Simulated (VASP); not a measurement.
# ZnHg3 (Pm-3m) in VASP: notebook, part 2 of 2

VASP 6.6.1. Earlier steps stand in the parts before.

**4. Single point, PBEsol**

This run uses another cell than the first one, of 22.80 Å³/atom.

The input, INCAR:

```
PREC = Accurate
ENCUT = 500
EDIFF = 1E-6
ISMEAR = -1
SIGMA = 0.2
LREAL = F
LASPH = T
NELM = 120
ALGO = Normal
ISIF = 2
LWAVE = F
LCHARG = F
GGA = PS
NBANDS = 32
GGA_COMPAT = F
```

The input, KPOINTS:

```
regular mesh
0
Gamma
  5 5 5
```

The input, POSCAR:

```
ZnHg3
1.0
    4.5015581561      0.0000000000      0.0000000000
    0.0000000000      4.5015581561      0.0000000000
    0.0000000000      0.0000000000      4.5015581561
Zn Hg
1 3
Direct
    0.5000000000      0.5000000000      0.5000000000
    0.5000000000      0.0000000000      0.0000000000
    0.0000000000      0.5000000000      0.0000000000
    0.0000000000      0.0000000000      0.5000000000
```

Potentials or basis: VASP PAW PBE potentials, release 64 (Zn, Hg).

The run is started by

```sh
$ cat potpaw_PBE.64/Zn/POTCAR potpaw_PBE.64/Hg/POTCAR > POTCAR
$ mpirun -np 1 vasp_std > vasp.out
```

OUTCAR:

```text
PREC = Accurate
   ENCUT = 500
   EDIFF = 1E-6
   ISMEAR = -1
   LREAL = F
   LASPH = T
   NELM = 120
   ISIF = 2
   GGA = PS

 ion  position               nearest neighbor table
   1  0.500  0.500  0.500-   2 3.18   3 3.18   4 3.18   2 3.18   3 3.18   2 3.18   4 3.18   2 3.18
                             3 3.18   4 3.18   3 3.18   4 3.18
   2  0.500  0.000  0.000-   1 3.18   3 3.18   4 3.18   1 3.18   4 3.18   1 3.18   3 3.18   1 3.18
                             3 3.18   4 3.18   4 3.18   3 3.18
   3  0.000  0.500  0.000-   1 3.18   2 3.18   4 3.18   1 3.18   4 3.18   2 3.18   4 3.18   4 3.18
                             1 3.18   2 3.18   1 3.18   2 3.18
   4  0.000  0.000  0.500-   1 3.18   2 3.18   3 3.18   2 3.18   3 3.18   1 3.18   3 3.18   3 3.18
                             1 3.18   2 3.18   2 3.18   1 3.18

  LATTYP: Found a simple cubic cell.
 ALAT       =     4.5015581561

  Lattice vectors:

 A1 = (   4.5015581561,   0.0000000000,   0.0000000000)
 A2 = (   0.0000000000,   4.5015581561,   0.0000000000)
 A3 = (   0.0000000000,   0.0000000000,   4.5015581561)

Analysis of symmetry for initial positions (statically):
=====================================================================
[... 163 lines left out ...]
 val. band max:        2.0137609880   @ k =   0.4000   0.4000   0.4000
 cond. band min:       2.5470909641   @ k =   0.2000   0.0000   0.0000
 fundamental gap:      0.5333299761
 Fermi energy:         2.3841500390

 k-point     1 :       0.0000    0.0000    0.0000
  band No.  band energies     occupation
      1      -6.7270      2.00000
      2      -5.7132      2.00000
      3      -5.5231      2.00000
      4      -5.5231      2.00000
      5      -5.5231      2.00000
      6      -5.4086      2.00000
[... 339 lines left out ...]
     31      12.6524      0.00000
     32      13.5699      0.00000

------------------------ aborting loop because EDIFF is reached ----------------------------------------

  FORCE on cell =-STRESS in cart. coord.  units (eV):
  Direction    XX          YY          ZZ          XY          YZ          ZX
  --------------------------------------------------------------------------------------
  -------------------------------------------------------------------------------------
  Total       -1.7753800     -1.7753800     -1.7753800     -0.0000000     -0.0000000      0.0000000
  in kB      -31.1826703    -31.1826703    -31.1826703     -0.0000000     -0.0000000      0.0000000
  external PRESSURE =     -31.1826703 kB  Pullay stress =       0.0000000 kB

 VOLUME and BASIS-vectors are now :
 -----------------------------------------------------------------------------
  energy-cutoff  :      500.00
  volume of cell :       91.22
      direct lattice vectors                 reciprocal lattice vectors
     4.501558156  0.000000000  0.000000000     0.222145303  0.000000000  0.000000000
     0.000000000  4.501558156  0.000000000     0.000000000  0.222145303  0.000000000
     0.000000000  0.000000000  4.501558156     0.000000000  0.000000000  0.222145303

 POSITION                                       TOTAL-FORCE (eV/Angst)
 -----------------------------------------------------------------------------------
      2.25078      2.25078      2.25078         0.000000      0.000000      0.000000
      2.25078      0.00000      0.00000         0.000000      0.000000      0.000000
      0.00000      2.25078      0.00000         0.000000      0.000000      0.000000
      0.00000      0.00000      2.25078         0.000000      0.000000      0.000000
 -----------------------------------------------------------------------------------
    total drift:                                0.000000      0.000000      0.000000

  FREE ENERGIE OF THE ION-ELECTRON SYSTEM (eV)
  ---------------------------------------------------
  free  energy   TOTEN  =        -2.8667183736 eV

  energy  without entropy=       -2.6788847371  energy(sigma->0) =       -2.77280156
```

OSZICAR:

```text
N       E                     dE             d eps       ncg     rms          rms(c)
DAV:   1     0.397353274592E+03    0.39735E+03   -0.23381E+04   648   0.163E+03
DAV:   2     0.163925820670E+02   -0.38096E+03   -0.35605E+03   656   0.403E+02
DAV:   3    -0.293601824285E+01   -0.19329E+02   -0.19045E+02   752   0.101E+02
DAV:   4    -0.310388227648E+01   -0.16786E+00   -0.16784E+00   672   0.965E+00
DAV:   5    -0.310433071238E+01   -0.44844E-03   -0.44843E-03   768   0.497E-01    0.650E+00
DAV:   6    -0.288374210256E+01    0.22059E+00   -0.60597E-01   720   0.100E+01    0.496E+00
DAV:   7    -0.286857751978E+01    0.15165E-01   -0.87259E-02   664   0.456E+00    0.254E+00
DAV:   8    -0.286669493091E+01    0.18826E-02   -0.11818E-02   800   0.334E+00    0.135E-01
DAV:   9    -0.286665908359E+01    0.35847E-04   -0.20536E-03   720   0.110E+00    0.568E-02
DAV:  10    -0.286671245630E+01   -0.53373E-04   -0.26662E-04   936   0.332E-01    0.197E-02
DAV:  11    -0.286671801848E+01   -0.55622E-05   -0.85565E-05   752   0.202E-01    0.607E-03
DAV:  12    -0.286671837365E+01   -0.35517E-06   -0.16450E-06   568   0.226E-02
   1 F= -.28667184E+01 E0= -.27728016E+01  d E =-.187834E+00
```

It took 20 s on 1 thread of Intel Xeon 8481C, shared host; peak memory 0.21 GiB.

What came out:

```
Free energy            : -2.8667 eV
Pressure               : -3.1 GPa
Band gap on the k mesh : zero (bands 24 and 25 overlap by 1.27 eV)
```

Caveat: the cell stands under tension; the PAW data sets were made with another functional, which shifts forces and pressure a little; spin-orbit coupling is left out, which moves the levels of the heavy elements.

**5. The runs side by side**

```tsv
cell	gap on the mesh (eV)	pressure (GPa)
a = 4.593 Å, 4 atoms	none	-4.2
a = 4.533 Å, 4 atoms	none	-3.6
a = 4.502 Å, 4 atoms	none	-3.1
```

Alike in all rows: task single point; level PBEsol; potentials or basis VASP PAW PBE potentials, release 64 (Zn, Hg); no spin polarisation; k mesh 5 × 5 × 5; cutoff (eV) 500; smearing fermi-dirac 0.2 eV.

Caveats: the cell stands under tension; the PAW data sets were made with another functional, which shifts forces and pressure a little; spin-orbit coupling is left out, which moves the levels of the heavy elements.

Absolute energies hang on the potentials; compare differences alone.

The gap in the log of VASP goes by the Fermi energy; the results here count the filled bands.